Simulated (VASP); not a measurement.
# NbSb2 in VASP: notebook

Runs on NbSb2. Level: PBEsol. Tasks: single point.

Everything below comes from runs of VASP 6.6.1. Logs are shortened: lines on timing, memory, paths and dates and some standing lists are left out, and cuts for length are marked.

**1. The cell of the first run**

The structure is monoclinic, space group C2/m (No. 12). The conventional cell has a = 10.238 Å, b = 3.608 Å, c = 8.314 Å, α = 90.00°, β = 120.03°, γ = 90.00°. Nb (site symmetry m) has 8 Sb at 2.82 to 2.97 Å and 3 Nb at 3.13 to 3.61 Å within 3.7 Å. Within 3.8 Å of Sb (site symmetry m) lie 5 Nb at 2.90 to 2.97 Å and 9 Sb at 3.30 to 3.70 Å. Within 3.8 Å of Sb (site symmetry m) lie 9 Sb at 2.79 to 3.70 Å and 3 Nb at 2.82 to 2.89 Å.

**2. Single point, PBEsol**

INCAR

```
ALGO     = Normal         # electronic algorithm
EDIFF    = 1E-6           # SCF threshold, eV
ENCUT    = 500            # plane-wave cutoff, eV
GGA      = PS             # functional
GGA_COMPAT= F            
ISIF     = 2              # what is computed and relaxed
ISMEAR   = -1             # smearing method
LASPH    = T              # aspherical terms in the spheres
LCHARG   = F              # write CHGCAR
LREAL    = F              # projectors in reciprocal space
LWAVE    = F              # write WAVECAR
NBANDS   = 32             # bands
NELM     = 120            # most SCF steps
PREC     = Accurate       # precision mode
SIGMA    = 0.03           # smearing width, eV
```

KPOINTS

```
k-points
0
Gamma
  6 6 4
```

POSCAR

```
NbSb2
1.0
    5.1188029560     -1.8042475772      0.0100966556
    5.1188029560      1.8042475772      0.0100966556
   -4.1751496090      0.0000000000      7.1896390991
Nb Sb
2 4
Direct
    0.8484639749      0.8484639749      0.8099735763
    0.1515360251      0.1515360251      0.1900264237
    0.5951957441      0.5951957441      0.8871964191
    0.4048042559      0.4048042559      0.1128035809
    0.1484569718      0.1484569718      0.5354194394
    0.8515430282      0.8515430282      0.4645805606
```

Potentials or basis: VASP PAW PBE potentials, release 64 (Nb_sv, Sb).

On the command line:

```console
> cat potpaw_PBE.64/Nb_sv/POTCAR potpaw_PBE.64/Sb/POTCAR > POTCAR
> mpirun -np 1 vasp_std > vasp.out
```

OUTCAR:

```text
EDIFF = 1E-6
   ENCUT = 500
   GGA = PS
   ISIF = 2
   ISMEAR = -1
   LASPH = T
   LREAL = F
   NELM = 120
   PREC = Accurate

 ion  position               nearest neighbor table
   1  0.848  0.848  0.810-   5 2.82   5 2.82   6 2.89   3 2.90   3 2.90   4 2.91   4 2.91   3 2.97

   2  0.152  0.152  0.190-   6 2.82   6 2.82   5 2.89   4 2.90   4 2.90   3 2.91   3 2.91   4 2.97

   3  0.595  0.595  0.887-   1 2.90   1 2.90   2 2.91   2 2.91   1 2.97   4 3.30   4 3.30   4 3.31
                             6 3.61   6 3.61   5 3.70   5 3.70
   4  0.405  0.405  0.113-   2 2.90   2 2.90   1 2.91   1 2.91   2 2.97   3 3.30   3 3.30   3 3.31
                             5 3.61   5 3.61   6 3.70   6 3.70
   5  0.148  0.148  0.535-   6 2.79   1 2.82   1 2.82   2 2.89   6 3.02   6 3.02   4 3.61   4 3.61
                             3 3.70   3 3.70
   6  0.852  0.852  0.465-   5 2.79   2 2.82   2 2.82   1 2.89   5 3.02   5 3.02   3 3.61   3 3.61
                             4 3.70   4 3.70

  LATTYP: Found a base centered monoclinic cell.
 ALAT       =    10.2376258273
 B/A-ratio  =     0.3524738270
 C/A-ratio  =     0.8121034588
 COS(beta)  =    -0.5004756473

  Lattice vectors:

 A1 = (   5.1188029560,  -1.8042475772,   0.0100966556)
 A2 = (   5.1188029560,   1.8042475772,   0.0100966556)
 A3 = (  -4.1751496090,   0.0000000000,   7.1896390991)

Analysis of symmetry for initial positions (statically):
=====================================================================
 Subroutine PRICEL returns:
 Original cell was already a primitive cell.

 Routine SETGRP: Setting up the symmetry group for a
 base centered monoclinic supercell.

 Subroutine GETGRP returns: Found  4 space group operations
 (whereof  4 operations were pure point group operations)
 out of a pool of  4 trial point group operations.

The static configuration has the point symmetry C_2h.

Analysis of symmetry for dynamics (positions and initial velocities):
=====================================================================
 Subroutine PRICEL returns:
 Original cell was already a primitive cell.

 Routine SETGRP: Setting up the symmetry group for a
 base centered monoclinic supercell.

 Subroutine GETGRP returns: Found  4 space group operations
 (whereof  4 operations were pure point group operations)
 out of a pool of  4 trial point group operations.

The dynamic configuration has the point symmetry C_2h.

 Subroutine INISYM returns: Found  4 space group operations
 (whereof  4 operations are pure point group operations),
 and found     1 'primitive' translations

----------------------------------------------------------------------------------------

                                     Primitive cell

  volume of cell :     132.9532

  direct lattice vectors                    reciprocal lattice vectors
     5.118802956 -1.804247577  0.010096656     0.097567329 -0.277123831  0.056659060
     5.118802956  1.804247577  0.010096656     0.097567329  0.277123831  0.056659060
    -4.175149609  0.000000000  7.189639099    -0.000274034  0.000000000  0.138929903

  length of vectors
     5.427481457  5.427481457  8.314011344     0.299211047  0.299211047  0.138930174

  position of ions in fractional coordinates (direct lattice)
     0.848463975  0.848463975  0.809973576
     0.151536025  0.151536025  0.190026424
     0.595195744  0.595195744  0.887196419
     0.404804256  0.404804256  0.112803581
     0.148456972  0.148456972  0.535419439
     0.851543028  0.851543028  0.464580561

  ion indices of the primitive-cell ions
   primitive index   ion index
                 1           1
                 2           2
                 3           3
                 4           4
                 5           5
                 6           6

----------------------------------------------------------------------------------------

 KPOINTS: k-points

Automatic generation of k-mesh.
 Grid dimensions read from file:
 generate k-points for:    6    6    4

 Generating k-lattice:

  Cartesian coordinates                     Fractional coordinates (reciprocal lattice)
     0.016261222 -0.046187305  0.009443177     0.166666667 -0.000000000  0.000000000
     0.016261222  0.046187305  0.009443177    -0.000000000  0.166666667  0.000000000
    -0.000068509  0.000000000  0.034732476     0.000000000  0.000000000  0.250000000

  Length of vectors
     0.049868508  0.049868508  0.034732543

  Shift w.r.t. Gamma in fractional coordinates (k-lattice)
     0.000000000  0.000000000  0.000000000

 Subroutine IBZKPT returns following result:
 ===========================================

 Found     47 irreducible k-points:

 Following reciprocal coordinates:
            Coordinates               Weight
  0.000000  0.000000  0.000000      1.000000
  0.166667  0.000000  0.000000      4.000000
  0.333333  0.000000  0.000000      4.000000
  0.500000  0.000000  0.000000      2.000000
  0.166667  0.166667  0.000000      2.000000
  0.333333  0.166667 -0.000000      4.000000
[... 16 lines left out ...]
 -0.333333  0.166667  0.250000      4.000000
 -0.166667  0.166667  0.250000      4.000000
 [... further k-points ...]
   k-points           NKPTS =     47   k-points in BZ     NKDIM =     47   number of bands    NBANDS=     32
   number of dos      NEDOS =    301   number of ions     NIONS =      6
   total plane-waves  NPLWV = 102400
   dimension x,y,z NGX =    40 NGY =   40 NGZ =   64
   dimension x,y,z NGXF=    80 NGYF=   80 NGZF=  128
   ions per type =               2   4
   NGX,Y,Z   is equivalent  to a cutoff of  12.25, 12.25, 12.80 a.u.
   NGXF,Y,Z  is equivalent  to a cutoff of  24.50, 24.50, 25.59 a.u.
 SYSTEM =  unknown system
   PREC   = accura    normal or accurate (medium, high low for compatibility)
   ISTART =      0    job   : 0-new  1-cont  2-samecut
   ICHARG =      2    charge: 1-file 2-atom 10-const
   ISPIN  =      1    spin polarized calculation?
   LNONCOLLINEAR =      F non collinear calculations
   LSORBIT =      F    spin-orbit coupling
   LASPH  =      T    aspherical Exc in radial PAW
   ENCUT  =  500.0 eV  36.75 Ry    6.06 a.u.   9.90  9.90 15.16*2*pi/ulx,y,z
   NELM   =    120;   NELMIN=  2; NELMDL= -5     # of ELM steps
   EDIFF  = 0.1E-05   stopping-criterion for ELM
   LREAL  =      F    real-space projection
[... 7 lines left out ...]
   TEBEG  =    0.0;   TEEND  =   0.0 temperature during run
   PSTRESS=    0.0 pullay stress
   NELECT =      46.0000    total number of electrons
   NUPDOWN=      -1.0000    fix difference up-down
   EMIN   =  10.00;   EMAX   =-10.00  energy-range for DOS
   EFERMI =   0.00;   METHOD = LEGACY
   ISMEAR =    -1;   SIGMA  =   0.03  broadening in eV -4-tet -1-fermi 0-gaus
   EFERMI_NEDOS =   21; number of points for ismear=-14 and -15
   IALGO  =     38    algorithm
   IMIX   =      4    mixing-type and parameters
     AMIX     =   0.40;   BMIX     =  1.00
     AMIX_MAG =   1.60;   BMIX_MAG =  1.00
  volume/ion in A,a.u.               =      22.16       149.54
  Fermi-wavevector in a.u.,A,eV,Ry     =   1.149285  2.171834 17.971345  1.320857
  Thomas-Fermi vector in A             =   2.285956
   LORBIT       =      0    0 simple, 1 ext, 2 COOP (PROOUT), +10 PAW based schemes
   GGA     = PS    functional components
   LHFCALC =     F    Hartree Fock is set to
   AEXX    =    0.0000 exact exchange contribution
   IVDW    =     0    specifies the selected vdW correction
   LEPSILON=     F    determine dielectric tensor
   LRPA    =     F    only Hartree local field effects (RPA)
 non-spin polarized calculation
  energy-cutoff  :      500.00
  volume of cell :      132.95
 maximum number of plane-waves:      3402
   NGX = 19   NGY = 19   NGZ = 31

 number of electron      46.0000000 magnetization

 Free energy of the ion-electron system (eV)
  ---------------------------------------------------
  ext. energy  EPLUGINS =         0.00000000
  ---------------------------------------------------
  free energy    TOTEN  =       -42.10950291 eV

  energy without entropy =      -42.10552282  energy(sigma->0) =      -42.10751287

 E-fermi :   9.9108     XC(G=0): -11.2242

 val. band max:        9.9043359050   @ k =   0.5000   0.5000   0.2500
 cond. band min:       9.9212891142   @ k =   0.5000   0.3333   0.5000
 fundamental gap:      0.0169532091
 Fermi energy:         9.9108267311

 k-point     1 :       0.0000    0.0000    0.0000
  band No.  band energies     occupation
      1     -44.8927      2.00000
      2     -44.8734      2.00000
      3     -21.1044      2.00000
      4     -21.0492      2.00000
      5     -21.0250      2.00000
      6     -20.9869      2.00000
[... 24 lines left out ...]
     31      14.1243      0.00000
     32      14.1960      0.00000

 k-point     2 :       0.1667    0.0000    0.0000
  band No.  band energies     occupation
      1     -44.8910      2.00000
      2     -44.8719      2.00000
      3     -21.0978      2.00000
      4     -21.0470      2.00000
      5     -21.0213      2.00000
      6     -21.0173      2.00000
[... 24 lines left out ...]
     31      13.6575      0.00000
     32      14.0360      0.00000

 k-point     3 :       0.3333    0.0000    0.0000
  band No.  band energies     occupation
      1     -44.8877      2.00000
      2     -44.8689      2.00000
      3     -21.0848      2.00000
      4     -21.0777      2.00000
      5     -21.0465      2.00000
      6     -21.0424      2.00000
[... 24 lines left out ...]
     31      13.7500      0.00000
     32      14.3583      0.00000

 k-point     4 :       0.5000    0.0000    0.0000
  band No.  band energies     occupation
      1     -44.8860      2.00000
      2     -44.8674      2.00000
      3     -21.1080      2.00000
      4     -21.0780      2.00000
      5     -21.0732      2.00000
      6     -21.0402      2.00000
[... 654 lines left out ...]
     31      13.4130      0.00000
     32      13.9563      0.00000

 k-point    23 :      -0.3333    0.1667    0.2500
  band No.  band energies     occupation
      1     -44.8860      2.00000
      2     -44.8674      2.00000
      3     -21.1080      2.00000
      4     -21.0784      2.00000
      5     -21.0728      2.00000
      6     -21.0401      2.00000
[... 24 lines left out ...]
     31      13.7970      0.00000
     32      14.2603      0.00000

 k-point    24 :      -0.1667    0.1667    0.2500
  band No.  band energies     occupation
      1     -44.8877      2.00000
      2     -44.8689      2.00000
      3     -21.0844      2.00000
      4     -21.0771      2.00000
      5     -21.0470      2.00000
      6     -21.0410      2.00000
[... 24 lines left out ...]
     31      13.6736      0.00000
     32      14.4572      0.00000

 [... further k-points ...]

------------------------ aborting loop because EDIFF is reached ----------------------------------------

  FORCE on cell =-STRESS in cart. coord.  units (eV):
  Direction    XX          YY          ZZ          XY          YZ          ZX
  --------------------------------------------------------------------------------------
  -------------------------------------------------------------------------------------
  Total        0.1067456     -0.0181683     -0.0477371      0.0000000      0.0000000      0.0067647
  in kB        1.2863583     -0.2189401     -0.5752648      0.0000000      0.0000000      0.0815194
  external PRESSURE =       0.1640511 kB  Pullay stress =       0.0000000 kB

 VOLUME and BASIS-vectors are now :
 -----------------------------------------------------------------------------
  energy-cutoff  :      500.00
  volume of cell :      132.95
      direct lattice vectors                 reciprocal lattice vectors
     5.118802956 -1.804247577  0.010096656     0.097567329 -0.277123831  0.056659060
     5.118802956  1.804247577  0.010096656     0.097567329  0.277123831  0.056659060
    -4.175149609  0.000000000  7.189639099    -0.000274034  0.000000000  0.138929903

 POSITION                                       TOTAL-FORCE (eV/Angst)
 -----------------------------------------------------------------------------------
      5.30448      0.00000      5.84055        -0.002217      0.000000     -0.000449
      0.75798      0.00000      1.36928         0.002217      0.000000      0.000449
      2.38920      0.00000      6.39064         0.006469      0.000000     -0.002765
      3.67325      0.00000      0.81919        -0.006469      0.000000      0.002765
     -0.71561      0.00000      3.85247         0.012887      0.000000      0.014871
      6.77807      0.00000      3.35736        -0.012887      0.000000     -0.014871
 -----------------------------------------------------------------------------------
    total drift:                                0.000000     -0.000000     -0.000000

  FREE ENERGIE OF THE ION-ELECTRON SYSTEM (eV)
  ---------------------------------------------------
  free  energy   TOTEN  =       -42.1095029065 eV

  energy  without entropy=      -42.1055228242  energy(sigma->0) =      -42.10751287
```

It took 7.5 min on 1 thread of Intel Xeon 8259CL, shared host; peak memory 0.36 GiB.

What came out:

```
Free energy            : -42.1095 eV
Pressure               : 0.0 GPa
Largest force          : 0.020 eV/Å
Band gap on the k mesh : zero (bands 23 and 24 overlap by 0.17 eV)
```

Forces in eV/Å, atoms in the order of the input:
```
Nb  -0.002  0.000  0.000
Nb   0.002  0.000  0.000
Sb   0.006  0.000 -0.003
Sb  -0.006  0.000  0.003
Sb   0.013  0.000  0.015
Sb  -0.013  0.000 -0.015
```

Caveat: the PAW data sets were made with another functional, which shifts forces and pressure a little; spin-orbit coupling is left out, which moves the levels of the heavy elements.

**3. Single point, PBEsol**

INCAR

```
ALGO = Normal
EDIFF = 1E-6
ENCUT = 500
GGA = PS
GGA_COMPAT = F
ISIF = 2
ISMEAR = -1
LASPH = T
LCHARG = F
LREAL = F
LWAVE = F
NBANDS = 32
NELM = 120
PREC = Accurate
SIGMA = 0.05
```

KPOINTS is that of step 2.

POSCAR

```
NbSb2
1.0
    5.1182954734     -1.8051711129      0.0101612028
    5.1183565863      1.8053418320      0.0101253246
   -4.1746933621     -0.0001930486      7.1886673637
Nb Sb
2 4
Direct
    0.8457617404      0.8524030791      0.8208327860
    0.1488107450      0.1554479855      0.2007639619
    0.5924977399      0.5991546138      0.8979851296
    0.4020649432      0.4087063240      0.1236149425
    0.1457414817      0.1523922596      0.5462362718
    0.8488200088      0.8554676414      0.4753534783
```

Potentials or basis: VASP PAW PBE potentials, release 64 (Nb_sv, Sb).

On the command line:

```console
> cat potpaw_PBE.64/Nb_sv/POTCAR potpaw_PBE.64/Sb/POTCAR > POTCAR
> mpirun -np 1 vasp_std > vasp.out
```

Wall time 13 min (1 thread of Intel Xeon 8259CL, shared host); peak memory 0.43 GiB.

Results (log left out):

- Free energy: -42.1127 eV
- Pressure: 0.0 GPa
- Largest force: 0.026 eV/Å
- Band gap on the k mesh: zero (bands 23 and 24 overlap by 0.17 eV)

Forces on the atoms (eV/Å):
```
Nb   0.002  0.000 -0.002
Nb  -0.002  0.000  0.001
Sb  -0.001  0.000 -0.006
Sb   0.001  0.000  0.004
Sb   0.020  0.000  0.017
Sb  -0.020  0.000 -0.015
```

Stress tensor (GPa, compression positive):
```
 0.10  0.00 -0.01
 0.00 -0.06  0.00
-0.01  0.00 -0.07
```

Levels at points of the mesh, in eV from the Fermi level:
```csv
k point,band 19,band 20,band 21,band 22,band 23,band 24,band 25,band 26,band 27,band 28
"(0.00, 0.00, 0.00)",-1.48,-1.48,-0.91,-0.72,-0.32,0.58,1.42,2.28,2.51,2.88
"(0.50, 0.00, 0.00)",-2.55,-1.75,-1.57,-1.33,-0.90,1.26,1.73,1.98,2.22,2.25
"(0.00, 0.50, 0.00)",-2.55,-1.75,-1.57,-1.33,-0.90,1.26,1.73,1.98,2.22,2.25
"(0.50, 0.50, 0.00)",-1.57,-0.74,-0.53,-0.20,0.05,0.43,0.55,1.75,2.33,2.53
"(0.00, 0.00, 0.50)",-1.74,-1.44,-1.04,-0.77,-0.06,0.21,1.82,1.85,1.87,2.77
"(0.50, 0.00, 0.50)",-2.20,-1.94,-1.56,-1.13,-0.52,0.41,1.09,1.62,2.07,2.56
"(0.00, 0.50, 0.50)",-2.20,-1.94,-1.56,-1.13,-0.52,0.41,1.09,1.62,2.07,2.56
"(0.50, 0.50, 0.50)",-1.34,-0.92,-0.51,-0.47,0.12,0.39,1.11,1.60,1.80,2.82
```

Caveat: the PAW data sets were made with another functional, which shifts forces and pressure a little; spin-orbit coupling is left out, which moves the levels of the heavy elements.

The gap in the log of VASP goes by the Fermi energy; the results here count the filled bands.